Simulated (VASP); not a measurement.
## BiClO: input slips in a phonon run and what they do

Some phonon runs on BiClO get a fault in the input on purpose. Which of them show, and how? The starting structure is a measured crystal structure from the Crystallography Open Database.

Method: Kohn-Sham DFT with plane waves and PAW; LDA, in VASP 6.6.1.

## 1. Set-up

It takes space group P4/nmm (No. 129, tetragonal). Conventional cell: a = 3.886 Å, b = 3.886 Å, c = 7.349 Å, α = 90.00°, β = 90.00°, γ = 90.00°. Nearest to Bi lie 4 O at 2.31 Å and 4 Cl at 3.06 Å. Cl has 4 Bi at 3.06 Å nearest. Nearest to O lie 4 Bi at 2.31 Å. Farther neighbours and most contacts between anions are not listed.

## 2. Reference modes

The cell comes from a relaxation at this level, not shown (106.33 Å³).

INCAR reads:

```
SYSTEM = BiClO
PREC = Accurate
ENCUT = 520
EDIFF = 1E-08
NELM = 100
ISMEAR = 0
SIGMA = 0.03
LREAL = .FALSE.
ALGO = Normal
GGA = CA
NBANDS = 34
LORBIT = 11
LWAVE = .FALSE.
LCHARG = .FALSE.
KPAR = 8
IBRION = 6
NFREE = 2
POTIM = 0.015
NSW = 1
ISIF = 2
```

POSCAR reads:

```
BiClO
1.0
    3.8539538513      0.0000000000      0.0000000000
    0.0000000000      3.8539538513      0.0000000000
    0.0000000000      0.0000000000      7.1589918811
Bi Cl O
2 2 2
Direct
    0.0000000000      0.5000000000      0.6753774454
    0.5000000000      0.0000000000      0.3246225546
    0.5000000000      0.0000000000      0.8556263288
    0.0000000000      0.5000000000      0.1443736712
    0.5000000000      0.5000000000      0.5000000000
    0.0000000000      0.0000000000      0.5000000000
```

KPOINTS reads:

```
Automatic mesh
0
Gamma
6 6 4
0 0 0
```

PAW data sets: Bi_d, Cl and O (LDA family, release 64).

On the command line:

```bash
$ mpirun -np 8 vasp_std
```

The program printed:

```text
[banner, memory and clock lines left out]
running    8 mpi-ranks, on    1 nodes
 distrk:  each k-point on    1 cores,    8 groups
 distr:  one band on    1 cores,    1 groups

 POSCAR found type information on POSCAR BiClO
 POSCAR found :  3 types and       6 ions
|                                                                             |
|           W    W    AA    RRRRR   N    N  II  N    N   GGGG   !!!           |
|           W    W   A  A   R    R  NN   N  II  NN   N  G    G  !!!           |
|           W    W  A    A  R    R  N N  N  II  N N  N  G       !!!           |
|           W WW W  AAAAAA  RRRRR   N  N N  II  N  N N  G  GGG   !            |
|           WW  WW  A    A  R   R   N   NN  II  N   NN  G    G                |
|           W    W  A    A  R    R  N    N  II  N    N   GGGG   !!!           |
|                                                                             |
|     For optimal performance we recommend to set                             |
|       NCORE = 2 up to number-of-cores-per-socket                            |
|     NCORE specifies how many cores store one orbital (NPAR=cpu/NCORE).      |
|     This setting can greatly improve the performance of VASP for DFT.       |
|     The default, NCORE=1 might be grossly inefficient on modern             |
|     multi-core architectures or massively parallel machines. Do your        |
|     Unfortunately you need to use the default for GW and RPA                |
|     calculations (for HF NCORE is supported but not extensively tested      |
|     yet).                                                                   |
|                                                                             |

 LDA part: xc-table for (Slater(with rela. corr.)+CA(PZ))
 , standard interpolation
 POSCAR, INCAR and KPOINTS ok, starting setup
 FFT: planning ... GRIDC
 FFT: planning ... GRID_SOFT
 FFT: planning ... GRID
 WAVECAR not read
 entering main loop
       N       E                     dE             d eps       ncg     rms          rms(c)
DAV:   1     0.680800699936E+03    0.68080E+03   -0.28693E+04  2048   0.192E+03
DAV:   2     0.671826076160E+02   -0.61362E+03   -0.59918E+03  2154   0.520E+02
DAV:   3    -0.320360792021E+02   -0.99219E+02   -0.96715E+02  2496   0.206E+02
DAV:   4    -0.371965925100E+02   -0.51605E+01   -0.51140E+01  2340   0.491E+01
DAV:   5    -0.373826664102E+02   -0.18607E+00   -0.18583E+00  2736   0.984E+00    0.124E+01
DAV:   6    -0.332097720834E+02    0.41729E+01   -0.16952E+01  3142   0.448E+01    0.542E+00
DAV:   7    -0.331031746493E+02    0.10660E+00   -0.33800E+00  2202   0.104E+01    0.329E+00
DAV:   8    -0.330753953290E+02    0.27779E-01   -0.67648E-01  2310   0.458E+00    0.145E+00
DAV:   9    -0.330539150423E+02    0.21480E-01   -0.75015E-02  3054   0.225E+00    0.481E-01
DAV:  10    -0.330535959974E+02    0.31904E-03   -0.16911E-02  2430   0.976E-01    0.945E-02
DAV:  11    -0.330536097505E+02   -0.13753E-04   -0.94157E-04  2574   0.218E-01    0.420E-02
DAV:  12    -0.330536208568E+02   -0.11106E-04   -0.11017E-04  2384   0.605E-02    0.168E-02
DAV:  13    -0.330536178552E+02    0.30016E-05   -0.29343E-05  2984   0.399E-02    0.515E-03
DAV:  14    -0.330536178602E+02   -0.50304E-08   -0.29617E-06  2308   0.112E-02    0.160E-03
DAV:  15    -0.330536178799E+02   -0.19678E-07   -0.23686E-07  2556   0.417E-03    0.123E-03
DAV:  16    -0.330536178565E+02    0.23408E-07   -0.64794E-08  2148   0.235E-03    0.407E-04
DAV:  17    -0.330536178572E+02   -0.65120E-09   -0.25586E-08  1508   0.100E-03
   1 F= -.33053618E+02 E0= -.33053618E+02  d E =-.931338E-18
[... from here on, the cycles between the ionic steps are left out ...]
   2 F= -.33053170E+02 E0= -.33053170E+02  d E =-.936837E-18
   3 F= -.33053170E+02 E0= -.33053170E+02  d E =-.934814E-18
   4 F= -.33051950E+02 E0= -.33051950E+02  d E =-.911691E-16
   5 F= -.33051969E+02 E0= -.33051969E+02  d E =-.832387E-20
   6 F= -.33053337E+02 E0= -.33053337E+02  d E =-.940052E-18
   7 F= -.33053337E+02 E0= -.33053337E+02  d E =-.938231E-18
   8 F= -.33053194E+02 E0= -.33053194E+02  d E =-.358357E-16
   9 F= -.33053207E+02 E0= -.33053207E+02  d E =-.184050E-19
  10 F= -.33052662E+02 E0= -.33052662E+02  d E =-.108330E-17
  11 F= -.33052662E+02 E0= -.33052662E+02  d E =-.108328E-17
  12 F= -.33052380E+02 E0= -.33052380E+02  d E =-.453204E-15
 Finite differences progress:
  Degree of freedom:   6/  6
  Displacement:        1/  2
  Total:              11/ 12
 bond charge predicted
       N       E                     dE             d eps       ncg     rms          rms(c)
DAV:   1    -0.330490174945E+02    0.33622E-02   -0.36188E+00  3424   0.875E+00    0.192E-01
DAV:   2    -0.330529310791E+02   -0.39136E-02   -0.53085E-02  3730   0.162E+00    0.115E-01
DAV:   3    -0.330524649616E+02    0.46612E-03   -0.17744E-03  4534   0.597E-01    0.602E-02
DAV:   4    -0.330523737773E+02    0.91184E-04   -0.58304E-04  4306   0.266E-01    0.235E-02
DAV:   5    -0.330523809700E+02   -0.71927E-05   -0.12794E-04  3616   0.758E-02    0.152E-02
DAV:   6    -0.330523801773E+02    0.79277E-06   -0.97172E-06  3972   0.309E-02    0.591E-03
DAV:   7    -0.330523797102E+02    0.46710E-06   -0.17728E-06  4296   0.126E-02    0.246E-03
DAV:   8    -0.330523797051E+02    0.50213E-08   -0.54590E-07  3884   0.541E-03    0.806E-04
DAV:   9    -0.330523797059E+02   -0.76670E-09   -0.76686E-08  3590   0.342E-03
  13 F= -.33052380E+02 E0= -.33052380E+02  d E =-.600762E-20
 Finite differences progress:
  Degree of freedom:   6/  6
  Displacement:        2/  2
  Total:              12/ 12
```

Run time: 4.9 min. Hardware: 8 MPI ranks of Intel Xeon Platinum 8488C (Sapphire Rapids), shared host; peak memory 3.5 GiB.

The logs omit lines about the potential files and the build; timing stands in the text.

Parts of OUTCAR (step 2):

```text
ion  position               nearest neighbor table
   1  0.000  0.500  0.675-   5 2.30   6 2.30   6 2.30   5 2.30   3 3.02   3 3.02   3 3.02   3 3.02
                             2 3.71   2 3.71   2 3.71   2 3.71
   2  0.500  0.000  0.325-   5 2.30   6 2.30   5 2.30   6 2.30   4 3.02   4 3.02   4 3.02   4 3.02
                             1 3.71   1 3.71   1 3.71   1 3.71
   3  0.500  0.000  0.856-   1 3.02   1 3.02   1 3.02   1 3.02
   4  0.000  0.500  0.144-   2 3.02   2 3.02   2 3.02   2 3.02
   5  0.500  0.500  0.500-   1 2.30   2 2.30   2 2.30   1 2.30
   6  0.000  0.000  0.500-   1 2.30   2 2.30   1 2.30   2 2.30

  LATTYP: Found a simple tetragonal cell.
 ALAT       =     3.8539538513
 C/A-ratio  =     1.8575707332

 Subroutine GETGRP returns: Found 16 space group operations
 (whereof  8 operations were pure point group operations)

The static configuration has the point symmetry D_2d.
 The point group associated with its full space group is D_4h.

 Found     30 irreducible k-points:

   k-points           NKPTS =     30   k-points in BZ     NKDIM =     30   number of bands    NBANDS=     34

   dimension x,y,z NGX =    30 NGY =   30 NGZ =   54
   dimension x,y,z NGXF=    60 NGYF=   60 NGZF=  108

   ENCUT  =  520.0 eV  38.22 Ry    6.18 a.u.   7.17  7.17 13.31*2*pi/ulx,y,z

   NELECT =      56.0000    total number of electrons

 k-points in reciprocal lattice and weights: Automatic mesh
   0.00000000  0.00000000  0.00000000       0.007
   0.16666667  0.00000000  0.00000000       0.028
   0.33333333  0.00000000  0.00000000       0.028
   0.50000000  0.00000000  0.00000000       0.014
   0.16666667  0.16666667  0.00000000       0.028
   0.33333333  0.16666667  0.00000000       0.056
   0.50000000  0.16666667  0.00000000       0.028
   0.33333333  0.33333333  0.00000000       0.028
   0.50000000  0.33333333  0.00000000       0.028
[...]
0.50000000  0.33333333  0.50000000       0.028
   0.50000000  0.50000000  0.50000000       0.007

 average (electrostatic) potential at core
       1-104.6528       2-104.6100       3 -92.6127       4 -92.5748       5 -69.8060
       6 -69.8064

 E-fermi :   5.2877

 k-point     1 :       0.0000    0.0000    0.0000
  band No.  band energies     occupation
    ...
     24       3.5457      2.00000
     25       3.9505      2.00000
     26       3.9580      2.00000
     27       3.9684      2.00000
     28       4.3369      2.00000
     29       8.3357      0.00000
     30       8.9804      0.00000
     31      10.4226      0.00000
     32      10.4744      0.00000
     33      11.9749      0.00000
    ...

 k-point     2 :       0.1667    0.0000    0.0000
  band No.  band energies     occupation
    ...
     24       3.6160      2.00000
     25       3.9283      2.00000
     26       4.3760      2.00000
     27       4.4782      2.00000
     28       4.5546      2.00000
     29       9.0056      0.00000
     30       9.3923      0.00000
     31      10.0574      0.00000
     32      10.2610      0.00000
     33      11.3214      0.00000
    ...

 k-point     3 :       0.3333    0.0000    0.0000
  band No.  band energies     occupation
    ...
     24       3.7283      2.00000
     25       3.9717      2.00000
     26       4.4629      2.00000
     27       4.8933      2.00000
     28       4.9818      2.00000
     29       9.4373      0.00000
     30       9.9983      0.00000
     31      10.2133      0.00000
     32      10.4532      0.00000
     33      10.5430      0.00000
    ...

  Total       -0.0757254      0.0937209      0.0018864      0.0000000      0.0000000      0.0000000
  in kB       -1.1410047      1.4121536      0.0284233      0.0000000      0.0000000      0.0000000
  external PRESSURE =       0.0998574 kB  Pullay stress =       0.0000000 kB

  energy-cutoff  :      520.00
  volume of cell :      106.33
      direct lattice vectors                 reciprocal lattice vectors
     3.853953851  0.000000000  0.000000000     0.259473787  0.000000000  0.000000000
     0.000000000  3.853953851  0.000000000     0.000000000  0.259473787  0.000000000
     0.000000000  0.000000000  7.158991881     0.000000000  0.000000000  0.139684472

 POSITION                                       TOTAL-FORCE (eV/Angst)
 -----------------------------------------------------------------------------------
      0.00000      1.92698      4.83502         0.000000      0.000000     -0.071259
      1.92698      0.00000      2.32397         0.000000      0.000000     -0.070834
      1.92698      0.00000      6.12542         0.000000      0.000000     -0.022454
      0.00000      1.92698      1.03357         0.000000      0.000000     -0.022272
      1.92698      1.92698      3.56450         0.000000      0.000000      0.165056
      0.00000      0.00000      3.57950         0.000000      0.000000      0.021762
 -----------------------------------------------------------------------------------
    total drift:                               -0.000000      0.000000     -0.000458

  FREE ENERGIE OF THE ION-ELECTRON SYSTEM (eV)
  ---------------------------------------------------
  free  energy   TOTEN  =       -33.0523797059 eV

  energy  without entropy=      -33.0523797059  energy(sigma->0) =      -33.05237971

 Eigenvectors and eigenvalues of the dynamical matrix
 ----------------------------------------------------

   1 f  =   14.274574 THz    89.689796 2PiTHz  476.148550 cm-1    59.034870 meV
             X         Y         Z           dx          dy          dz
      0.000000  1.926977  4.835022     0.000000   -0.000000   -0.142378
      1.926977  0.000000  2.323970    -0.000000   -0.000000   -0.142378
      1.926977  0.000000  6.125422     0.000000   -0.000000   -0.113915
      0.000000  1.926977  1.033570    -0.000000   -0.000000   -0.113915
      1.926977  1.926977  3.579496    -0.000000   -0.000000    0.683192
      0.000000  0.000000  3.579496     0.000000    0.000000    0.683192

   2 f  =   13.572755 THz    85.280133 2PiTHz  452.738366 cm-1    56.132378 meV
             X         Y         Z           dx          dy          dz
      0.000000  1.926977  4.835022     0.019517   -0.005947    0.000000
      1.926977  0.000000  2.323970    -0.019517    0.005947   -0.000000
      1.926977  0.000000  6.125422     0.030864   -0.009404    0.000000
      0.000000  1.926977  1.033570    -0.030864    0.009404    0.000000
      1.926977  1.926977  3.579496    -0.675421   -0.205788    0.000000
      0.000000  0.000000  3.579496     0.675421    0.205788   -0.000000

   3 f  =   13.572755 THz    85.280133 2PiTHz  452.738366 cm-1    56.132378 meV
             X         Y         Z           dx          dy          dz
      0.000000  1.926977  4.835022     0.005947    0.019517   -0.000000
      1.926977  0.000000  2.323970    -0.005947   -0.019517    0.000000
      1.926977  0.000000  6.125422     0.009404    0.030864    0.000000
      0.000000  1.926977  1.033570    -0.009404   -0.030864   -0.000000
      1.926977  1.926977  3.579496    -0.205788    0.675421    0.000000
      0.000000  0.000000  3.579496     0.205788   -0.675421   -0.000000

   4 f  =   12.082939 THz    75.919345 2PiTHz  403.043462 cm-1    49.970998 meV
             X         Y         Z           dx          dy          dz
      0.000000  1.926977  4.835022    -0.000000   -0.000000   -0.000000
      1.926977  0.000000  2.323970    -0.000000   -0.000000   -0.000000
      1.926977  0.000000  6.125422    -0.000000   -0.000000   -0.000000
      0.000000  1.926977  1.033570    -0.000000   -0.000000   -0.000000
      1.926977  1.926977  3.579496     0.000000    0.000000    0.707107
      0.000000  0.000000  3.579496    -0.000000    0.000000   -0.707107

   5 f  =    9.127514 THz    57.349864 2PiTHz  304.461107 cm-1    37.748349 meV
             X         Y         Z           dx          dy          dz
      0.000000  1.926977  4.835022    -0.036640   -0.113834   -0.000000
      1.926977  0.000000  2.323970    -0.036640   -0.113834   -0.000000
      1.926977  0.000000  6.125422    -0.050320   -0.156339    0.000000
      0.000000  1.926977  1.033570    -0.050320   -0.156339    0.000000
      1.926977  1.926977  3.579496     0.207514    0.644720    0.000000
      0.000000  0.000000  3.579496     0.207514    0.644720    0.000000

   6 f  =    9.127514 THz    57.349864 2PiTHz  304.461107 cm-1    37.748349 meV
             X         Y         Z           dx          dy          dz
      0.000000  1.926977  4.835022    -0.113834    0.036640    0.000000
      1.926977  0.000000  2.323970    -0.113834    0.036640   -0.000000
      1.926977  0.000000  6.125422    -0.156339    0.050320    0.000000
      0.000000  1.926977  1.033570    -0.156339    0.050320    0.000000
      1.926977  1.926977  3.579496     0.644720   -0.207514   -0.000000
      0.000000  0.000000  3.579496     0.644720   -0.207514    0.000000

   7 f  =    5.942195 THz    37.335914 2PiTHz  198.210297 cm-1    24.574934 meV
             X         Y         Z           dx          dy          dz
      0.000000  1.926977  4.835022    -0.000000    0.000000   -0.325337
      1.926977  0.000000  2.323970    -0.000000    0.000000    0.325337
      1.926977  0.000000  6.125422    -0.000000   -0.000000    0.627818
      0.000000  1.926977  1.033570     0.000000    0.000000   -0.627818
      1.926977  1.926977  3.579496     0.000000   -0.000000    0.000000
      0.000000  0.000000  3.579496     0.000000    0.000000   -0.000000

   8 f  =    4.735390 THz    29.753334 2PiTHz  157.955616 cm-1    19.583992 meV
             X         Y         Z           dx          dy          dz
      0.000000  1.926977  4.835022    -0.033026   -0.010004    0.000000
      1.926977  0.000000  2.323970     0.033026    0.010004   -0.000000
      1.926977  0.000000  6.125422     0.675272    0.204549    0.000000
      0.000000  1.926977  1.033570    -0.675272   -0.204549   -0.000000
      1.926977  1.926977  3.579496     0.029903   -0.009058    0.000000
      0.000000  0.000000  3.579496    -0.029903    0.009058    0.000000

   9 f  =    4.735390 THz    29.753334 2PiTHz  157.955616 cm-1    19.583992 meV
             X         Y         Z           dx          dy          dz
      0.000000  1.926977  4.835022    -0.010004    0.033026   -0.000000
      1.926977  0.000000  2.323970     0.010004   -0.033026    0.000000
      1.926977  0.000000  6.125422     0.204549   -0.675272   -0.000000
      0.000000  1.926977  1.033570    -0.204549    0.675272    0.000000
      1.926977  1.926977  3.579496     0.009058    0.029903   -0.000000
      0.000000  0.000000  3.579496    -0.009058   -0.029903    0.000000

  10 f  =    4.531851 THz    28.474463 2PiTHz  151.166294 cm-1    18.742223 meV
             X         Y         Z           dx          dy          dz
      0.000000  1.926977  4.835022    -0.000000   -0.000000   -0.627818
      1.926977  0.000000  2.323970    -0.000000    0.000000    0.627818
      1.926977  0.000000  6.125422     0.000000    0.000000   -0.325337
      0.000000  1.926977  1.033570    -0.000000   -0.000000    0.325337
      1.926977  1.926977  3.579496     0.000000   -0.000000    0.000000
      0.000000  0.000000  3.579496    -0.000000    0.000000    0.000000

  11 f  =    4.026675 THz    25.300344 2PiTHz  134.315414 cm-1    16.652981 meV
             X         Y         Z           dx          dy          dz
      0.000000  1.926977  4.835022    -0.000000   -0.000000    0.280129
      1.926977  0.000000  2.323970     0.000000   -0.000000    0.280129
      1.926977  0.000000  6.125422    -0.000000   -0.000000   -0.647357
      0.000000  1.926977  1.033570    -0.000000   -0.000000   -0.647357
      1.926977  1.926977  3.579496    -0.000000   -0.000000   -0.049561
      0.000000  0.000000  3.579496     0.000000    0.000000   -0.049561

  12 f  =    3.080713 THz    19.356688 2PiTHz  102.761508 cm-1    12.740797 meV
             X         Y         Z           dx          dy          dz
      0.000000  1.926977  4.835022    -0.183101   -0.222352    0.000000
      1.926977  0.000000  2.323970    -0.183101   -0.222352   -0.000000
      1.926977  0.000000  6.125422     0.405183    0.492042    0.000000
      0.000000  1.926977  1.033570     0.405183    0.492042   -0.000000
      1.926977  1.926977  3.579496     0.065925    0.080057    0.000000
      0.000000  0.000000  3.579496     0.065925    0.080057   -0.000000

  13 f  =    3.080713 THz    19.356688 2PiTHz  102.761508 cm-1    12.740797 meV
             X         Y         Z           dx          dy          dz
      0.000000  1.926977  4.835022     0.222352   -0.183101   -0.000000
      1.926977  0.000000  2.323970     0.222352   -0.183101    0.000000
      1.926977  0.000000  6.125422    -0.492042    0.405183   -0.000000
      0.000000  1.926977  1.033570    -0.492042    0.405183    0.000000
      1.926977  1.926977  3.579496    -0.080057    0.065925   -0.000000
      0.000000  0.000000  3.579496    -0.080057    0.065925   -0.000000
    [... 42 further lines ...]
      0.000000  1.926977  1.033570     0.101497    0.237583   -0.000000
      1.926977  1.926977  3.579496     0.068632    0.160653   -0.000000
      0.000000  0.000000  3.579496     0.068632    0.160653   -0.000000

 ELASTIC MODULI CONTR FROM IONIC RELAXATION (kBar)
 Direction    XX          YY          ZZ          XY          YZ          ZX
 --------------------------------------------------------------------------------
 XX        -306.7126   -105.5129   -354.6409      0.0000     -0.0000      0.0000
 YY        -105.5129   -306.7126   -354.6409      0.0000     -0.0000      0.0000
 ZZ        -354.6409   -354.6409   -613.0071      0.0000     -0.0000      0.0000
 XY           0.0000      0.0000      0.0000      0.0000      0.0000      0.0000
 YZ          -0.0000     -0.0000     -0.0000      0.0000   -336.8967     -0.0000
 ZX           0.0000      0.0000      0.0000      0.0000     -0.0000   -336.8967
 --------------------------------------------------------------------------------

 total charge
# of ion       s       p       d       tot
------------------------------------------
    1        1.651   0.869  10.022  12.542
    2        1.651   0.869  10.022  12.542
    3        1.600   3.499   0.000   5.099
    4        1.600   3.499   0.000   5.099
    5        1.566   3.411   0.000   4.977
    6        1.566   3.411   0.000   4.977
--------------------------------------------------
tot          9.634  15.558  20.044  45.236

[... 3 further parts left out ...]
```

The last energy, forces, stress and levels in OUTCAR belong to the last displaced cell, not to the cell of POSCAR.

Reference: the zone-centre modes are at the top A2u (2) 476.1, Eg (3) 452.7, B1g 403.0, Eu (2) 304.5 cm⁻¹, at the bottom A1g (1) 151.2, A2u (1) 134.3, Eu (1) 102.8, Eg (1) 76.3 cm⁻¹, with 2 more of the listed ones between.

(Part 1 of 2 ends here.)

[Lines on the potential files, build, host, timing and source positions are cut from VASP's logs without a mark.]

[Logs are printed without paths, hosts, clocks, repeated set-up lines and the standing remarks that a program may print on its own settings, such as how far it seeks lower states.]

[Hosts, paths, dates, database ids (printed as entryN), source tags and the programs' standing remarks are cut or masked in the printed files.]
